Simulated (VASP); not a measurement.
# Ta2O5 (P2/m) in VASP: single point with r2SCAN

Aim: the single point of Ta2O5 with r2SCAN.

Program: VASP 6.6.1. These are calculated values, not measurements. Logs are shortened: lines on timing, memory, paths and dates and some standing lists are left out, and cuts for length are marked.

## 1. The cell of the first run

It takes space group P2/m (No. 10, monoclinic). Conventional cell: a = 3.666 Å, b = 3.857 Å, c = 6.456 Å, α = 90.00°, β = 91.07°, γ = 90.00°. Ta (site symmetry 2/m) has 6 O at 1.93 to 2.19 Å within 2.6 Å. Within 2.4 Å of Ta (site symmetry 2/m) lie 6 O at 1.83 to 2.07 Å. Within 2.6 Å of O (site symmetry 2/m) lie 2 Ta at 1.93 Å. Within 3.0 Å of O (site symmetry m) lie 3 Ta at 2.07 to 2.19 Å and 9 O at 2.32 to 2.92 Å. Within 2.7 Å of O (site symmetry 2/m) lie 2 Ta at 1.93 Å and 4 O at 2.66 Å. O (site symmetry 2/m) has 2 Ta at 1.83 Å within 2.4 Å.

## 2. Single point, r2SCAN (strain +0.0187 x Voigt [0, 0, 0, 0, 1, 0])

File POSCAR:

```
Ta2O5
1.0
    3.6656528721      0.0000000000      0.0342738544
    0.0000000000      3.8573466781      0.0000000000
    0.0603653553      0.0000000000      6.4561877307
Ta O
2 5
Direct
    0.5000000000      0.0000000000      0.5000000000
    0.0000000000      0.0000000000      0.0000000000
    0.5000000000      0.5000000000      0.5000000000
    0.0000000000      0.0000000000      0.6796671575
    0.0000000000      0.5000000000      0.0000000000
    0.5000000000      0.0000000000      0.0000000000
    0.0000000000      0.0000000000      0.3203328425
```

File INCAR.step1:

```
ALGO = Normal ; EDIFF = 1E-4
ENCUT = 520 ; GGA = PE
ISMEAR = 0 ; LASPH = T
LCHARG = F ; LREAL = F
LWAVE = T ; NBANDS = 35
NELM = 60 ; PREC = Accurate
SIGMA = 0.05
```

File INCAR.step2:

```
ALGO = Normal ; EDIFF = 1E-6
ENCUT = 520 ; ISIF = 2
ISMEAR = 0 ; ISTART = 1
LASPH = T ; LCHARG = T
LELF = T ; LMIXTAU = T
LREAL = F ; LVHAR = T
LWAVE = F ; METAGGA = R2SCAN
NBANDS = 35 ; NELM = 60
PREC = Accurate ; SIGMA = 0.05
```

File KPOINTS:

```
k-points
0
Gamma
  8 8 4
```

Potentials or basis: VASP PAW PBE potentials, release 64 (Ta_pv, O).

Launch:

```
cat potpaw_PBE.64/Ta_pv/POTCAR potpaw_PBE.64/O/POTCAR > POTCAR
cp INCAR.step1 INCAR
mpirun -np 1 vasp_std > vasp.out
cp INCAR.step2 INCAR
mpirun -np 1 vasp_std > vasp.out
```

OUTCAR:

```text
EDIFF = 1E-6
   ENCUT = 520
   ISIF = 2
   ISMEAR = 0
   ISTART = 1
   LASPH = T
   LREAL = F
   METAGGA = R2SCAN
   NELM = 60
   PREC = Accurate

 ion  position               nearest neighbor table
   1  0.500  0.000  0.500-   3 1.93   3 1.93   7 2.15   4 2.15   4 2.19   7 2.19
   2  0.000  0.000  0.000-   6 1.83   6 1.83   5 1.93   5 1.93   4 2.07   7 2.07
   3  0.500  0.500  0.500-   1 1.93   1 1.93
   4  0.000  0.000  0.680-   2 2.07   1 2.15   1 2.19
   5  0.000  0.500  0.000-   2 1.93   2 1.93
   6  0.500  0.000  0.000-   2 1.83   2 1.83
   7  0.000  0.000  0.320-   2 2.07   1 2.15   1 2.19

  LATTYP: Found a simple monoclinic cell.
 ALAT       =     3.6658130989
 B/A-ratio  =     1.0522485937
 C/A-ratio  =     1.7612654433
 COS(beta)  =    -0.0186983654

  Lattice vectors:

 A1 = (   3.6656528721,   0.0000000000,   0.0342738544)
 A2 = (   0.0000000000,  -3.8573466781,   0.0000000000)
 A3 = (  -0.0603653553,   0.0000000000,  -6.4561877307)

Analysis of symmetry for initial positions (statically):
=====================================================================
 Subroutine PRICEL returns:
 Original cell was already a primitive cell.

 Routine SETGRP: Setting up the symmetry group for a
 simple monoclinic supercell.

 Subroutine GETGRP returns: Found  4 space group operations
 (whereof  4 operations were pure point group operations)
 out of a pool of  4 trial point group operations.

The static configuration has the point symmetry C_2h.

Analysis of symmetry for dynamics (positions and initial velocities):
=====================================================================
 Subroutine PRICEL returns:
 Original cell was already a primitive cell.

 Routine SETGRP: Setting up the symmetry group for a
 simple monoclinic supercell.

 Subroutine GETGRP returns: Found  4 space group operations
 (whereof  4 operations were pure point group operations)
 out of a pool of  4 trial point group operations.

The dynamic configuration has the point symmetry C_2h.

 Subroutine INISYM returns: Found  4 space group operations
 (whereof  4 operations are pure point group operations),
 and found     1 'primitive' translations

----------------------------------------------------------------------------------------

                                     Primitive cell

  volume of cell :      91.2805

  direct lattice vectors                    reciprocal lattice vectors
     3.665652872  0.000000000  0.034273854     0.272826551  0.000000000 -0.002550928
     0.000000000  3.857346678  0.000000000     0.000000000  0.259245560  0.000000000
     0.060365355  0.000000000  6.456187731    -0.001448350  0.000000000  0.154903710

  length of vectors
     3.665813099  3.857346678  6.456469933     0.272838476  0.259245560  0.154910481

  position of ions in fractional coordinates (direct lattice)
     0.500000000  0.000000000  0.500000000
     0.000000000  0.000000000  0.000000000
     0.500000000  0.500000000  0.500000000
     0.000000000  0.000000000  0.679667157
     0.000000000  0.500000000  0.000000000
     0.500000000  0.000000000  0.000000000
     0.000000000  0.000000000  0.320332843

  ion indices of the primitive-cell ions
   primitive index   ion index
                 1           1
                 2           2
                 3           3
                 4           4
                 5           5
                 6           6
                 7           7

----------------------------------------------------------------------------------------

 KPOINTS: k-points

Automatic generation of k-mesh.
 Grid dimensions read from file:
 generate k-points for:    8    8    4

 Generating k-lattice:

  Cartesian coordinates                     Fractional coordinates (reciprocal lattice)
     0.034103319  0.000000000 -0.000318866     0.125000000  0.000000000  0.000000000
     0.000000000  0.032405695  0.000000000     0.000000000  0.125000000  0.000000000
    -0.000362087  0.000000000  0.038725927     0.000000000  0.000000000  0.250000000

  Length of vectors
     0.034104810  0.032405695  0.038727620

  Shift w.r.t. Gamma in fractional coordinates (k-lattice)
     0.000000000  0.000000000  0.000000000

 Subroutine IBZKPT returns following result:
 ===========================================

 Found     90 irreducible k-points:

 Following reciprocal coordinates:
            Coordinates               Weight
  0.000000  0.000000  0.000000      1.000000
  0.125000  0.000000  0.000000      2.000000
  0.250000  0.000000  0.000000      2.000000
  0.375000  0.000000  0.000000      2.000000
  0.500000  0.000000  0.000000      1.000000
  0.000000  0.125000  0.000000      2.000000
[... 16 lines left out ...]
  0.250000  0.500000  0.000000      2.000000
  0.375000  0.500000  0.000000      2.000000
 [... further k-points ...]
   k-points           NKPTS =     90   k-points in BZ     NKDIM =     90   number of bands    NBANDS=     35
   number of dos      NEDOS =    301   number of ions     NIONS =      7
   total plane-waves  NPLWV =  40320
   dimension x,y,z NGX =    28 NGY =   30 NGZ =   48
   dimension x,y,z NGXF=    56 NGYF=   60 NGZF=   96
   ions per type =               2   5
   NGX,Y,Z   is equivalent  to a cutoff of  12.70, 12.93, 12.36 a.u.
   NGXF,Y,Z  is equivalent  to a cutoff of  25.40, 25.86, 24.72 a.u.
 SYSTEM =  unknown system
   PREC   = accura    normal or accurate (medium, high low for compatibility)
   ISTART =      1    job   : 0-new  1-cont  2-samecut
   ICHARG =      0    charge: 1-file 2-atom 10-const
   ISPIN  =      1    spin polarized calculation?
   LNONCOLLINEAR =      F non collinear calculations
   LSORBIT =      F    spin-orbit coupling
   LASPH  =      T    aspherical Exc in radial PAW
   ENCUT  =  520.0 eV  38.22 Ry    6.18 a.u.   6.82  7.17 12.00*2*pi/ulx,y,z
   NELM   =     60;   NELMIN=  2; NELMDL=  0     # of ELM steps
   EDIFF  = 0.1E-05   stopping-criterion for ELM
   LREAL  =      F    real-space projection
   EDIFFG = 0.1E-04   stopping-criterion for IOM
   NSW    =      0    number of steps for IOM
   IBRION =     -1    ionic relax: 0-MD 1-quasi-New 2-CG
   NFREE  =      0    steps in history (QN), initial steepest desc. (CG)
   ISIF   =      2    stress and relaxation
   ISYM   =      2    0-nonsym 1-usesym 2-fastsym
   POTIM  = 0.5000    time-step for ionic-motion
   TEBEG  =    0.0;   TEEND  =   0.0 temperature during run
   PSTRESS=    0.0 pullay stress
   NELECT =      52.0000    total number of electrons
   NUPDOWN=      -1.0000    fix difference up-down
   EMIN   =  10.00;   EMAX   =-10.00  energy-range for DOS
   EFERMI =   0.00;   METHOD = LEGACY
   ISMEAR =     0;   SIGMA  =   0.05  broadening in eV -4-tet -1-fermi 0-gaus
   EFERMI_NEDOS =   21; number of points for ismear=-14 and -15
   IALGO  =     38    algorithm
   IMIX   =      4    mixing-type and parameters
     AMIX     =   0.40;   BMIX     =  1.00
     AMIX_MAG =   1.60;   BMIX_MAG =  1.00
  volume/ion in A,a.u.               =      13.04        88.00
  Fermi-wavevector in a.u.,A,eV,Ry     =   1.357115  2.564575 25.058670  1.841760
  Thomas-Fermi vector in A             =   2.484061
   LORBIT       =      0    0 simple, 1 ext, 2 COOP (PROOUT), +10 PAW based schemes
   METAGGA = R2SCAN    functional components
   LHFCALC =     F    Hartree Fock is set to
   AEXX    =    0.0000 exact exchange contribution
   IVDW    =     0    specifies the selected vdW correction
   LEPSILON=     F    determine dielectric tensor
   LRPA    =     F    only Hartree local field effects (RPA)
 non-spin polarized calculation
 Gauss-broadening in eV      SIGMA  =   0.05
  energy-cutoff  :      520.00
  volume of cell :       91.28
 maximum number of plane-waves:      2482
   NGX = 13   NGY = 15   NGZ = 25

 number of electron      52.0000007 magnetization

 Free energy of the ion-electron system (eV)
  ---------------------------------------------------
  ext. energy  EPLUGINS =         0.00000000
  ---------------------------------------------------
  free energy    TOTEN  =      -146.25861490 eV

  energy without entropy =     -146.25861490  energy(sigma->0) =     -146.25861490

 E-fermi :   2.3923     XC(G=0): -11.1162

 val. band max:        2.0696663287   @ k =   0.5000   0.5000   0.5000
 cond. band min:       2.6717690048   @ k =   0.5000   0.0000   0.0000
 fundamental gap:      0.6021026761
 Fermi energy:         2.3923493478

 k-point     1 :       0.0000    0.0000    0.0000
  band No.  band energies     occupation
      1     -35.9505      2.00000
      2     -35.6439      2.00000
      3     -35.5131      2.00000
      4     -33.5855      2.00000
      5     -33.4546      2.00000
      6     -33.2210      2.00000
[... 27 lines left out ...]
     34       8.5427      0.00000
     35       8.8969      0.00000

 k-point     2 :       0.1250    0.0000    0.0000
  band No.  band energies     occupation
      1     -35.9474      2.00000
      2     -35.6432      2.00000
      3     -35.5302      2.00000
      4     -33.6291      2.00000
      5     -33.4533      2.00000
      6     -33.2193      2.00000
[... 27 lines left out ...]
     34       8.3634      0.00000
     35       8.6466      0.00000

 k-point     3 :       0.2500    0.0000    0.0000
  band No.  band energies     occupation
      1     -35.9400      2.00000
      2     -35.6415      2.00000
      3     -35.5711      2.00000
      4     -33.7323      2.00000
      5     -33.4500      2.00000
      6     -33.2152      2.00000
[... 27 lines left out ...]
     34       7.7579      0.00000
     35       9.0162      0.00000
[... 723 lines left out ...]
 k-point    23 :       0.2500    0.5000    0.0000
  band No.  band energies     occupation
      1     -35.9351      2.00000
      2     -35.7745      2.00000
      3     -35.5661      2.00000
      4     -33.7267      2.00000
      5     -33.4445      2.00000
      6     -33.3613      2.00000
[... 27 lines left out ...]
     34       9.0608      0.00000
     35      10.4878      0.00000

 k-point    24 :       0.3750    0.5000    0.0000
  band No.  band energies     occupation
      1     -35.9277      2.00000
      2     -35.7725      2.00000
      3     -35.6064      2.00000
      4     -33.8264      2.00000
      5     -33.4411      2.00000
      6     -33.3569      2.00000
[... 27 lines left out ...]
     34      10.0263      0.00000
     35      10.5065      0.00000

 [... further k-points ...]
[... 5 lines left out ...]
  --------------------------------------------------------------------------------------
  -------------------------------------------------------------------------------------
  Total        0.9635668      0.8775374      0.3842736      0.0000000      0.0000000     -0.7007755
  in kB       16.9127489     15.4027409      6.7448602      0.0000000      0.0000000    -12.3001756
  external PRESSURE =      13.0201167 kB  Pullay stress =       0.0000000 kB

 VOLUME and BASIS-vectors are now :
 -----------------------------------------------------------------------------
  energy-cutoff  :      520.00
  volume of cell :       91.28
      direct lattice vectors                 reciprocal lattice vectors
     3.665652872  0.000000000  0.034273854     0.272826551  0.000000000 -0.002550928
     0.000000000  3.857346678  0.000000000     0.000000000  0.259245560  0.000000000
     0.060365355  0.000000000  6.456187731    -0.001448350  0.000000000  0.154903710

 POSITION                                       TOTAL-FORCE (eV/Angst)
 -----------------------------------------------------------------------------------
      1.86301      0.00000      3.24523         0.000000     -0.000000      0.000000
      0.00000      0.00000      0.00000        -0.000000     -0.000000      0.000000
      1.86301      1.92867      3.24523        -0.000000     -0.000000      0.000000
      0.04103      0.00000      4.38806         0.091829      0.000000     -0.018988
      0.00000      1.92867      0.00000         0.000000     -0.000000      0.000000
      1.83283      0.00000      0.01714        -0.000000     -0.000000      0.000000
      0.01934      0.00000      2.06813        -0.091829     -0.000000      0.018988
 -----------------------------------------------------------------------------------
    total drift:                                0.000000      0.000000      0.000000

  FREE ENERGIE OF THE ION-ELECTRON SYSTEM (eV)
  ---------------------------------------------------
  free  energy   TOTEN  =      -146.2586148991 eV

  energy  without entropy=     -146.2586148991  energy(sigma->0) =     -146.25861490
```

It took 9.9 min on 1 thread of Intel Xeon Platinum 8488C (Sapphire Rapids), shared host; peak memory 0.35 GiB.

Results:

| Property | Result |
| --- | --- |
| Free energy | -146.2586 eV |
| Pressure | 1.3 GPa |
| Largest force | 0.094 eV/Å |
| Band gap on the k mesh | 0.60 eV (least direct gap 0.89 eV) |

Forces on the atoms (eV/Å):
```
Ta   0.000  0.000  0.000
Ta   0.000  0.000  0.000
O    0.000  0.000  0.000
O    0.092  0.000 -0.019
O    0.000  0.000  0.000
O    0.000  0.000  0.000
O   -0.092  0.000  0.019
```

Stress tensor (GPa, compression positive):
```
 1.69  0.00 -1.23
 0.00  1.54  0.00
-1.23  0.00  0.67
```

Caveat: the cell differs from its parent crystal (strain +0.0187 x Voigt [0, 0, 0, 0, 1, 0]); the PAW data sets were made with another functional, which shifts forces and pressure a little; spin-orbit coupling is left out, which moves the levels of the heavy elements.
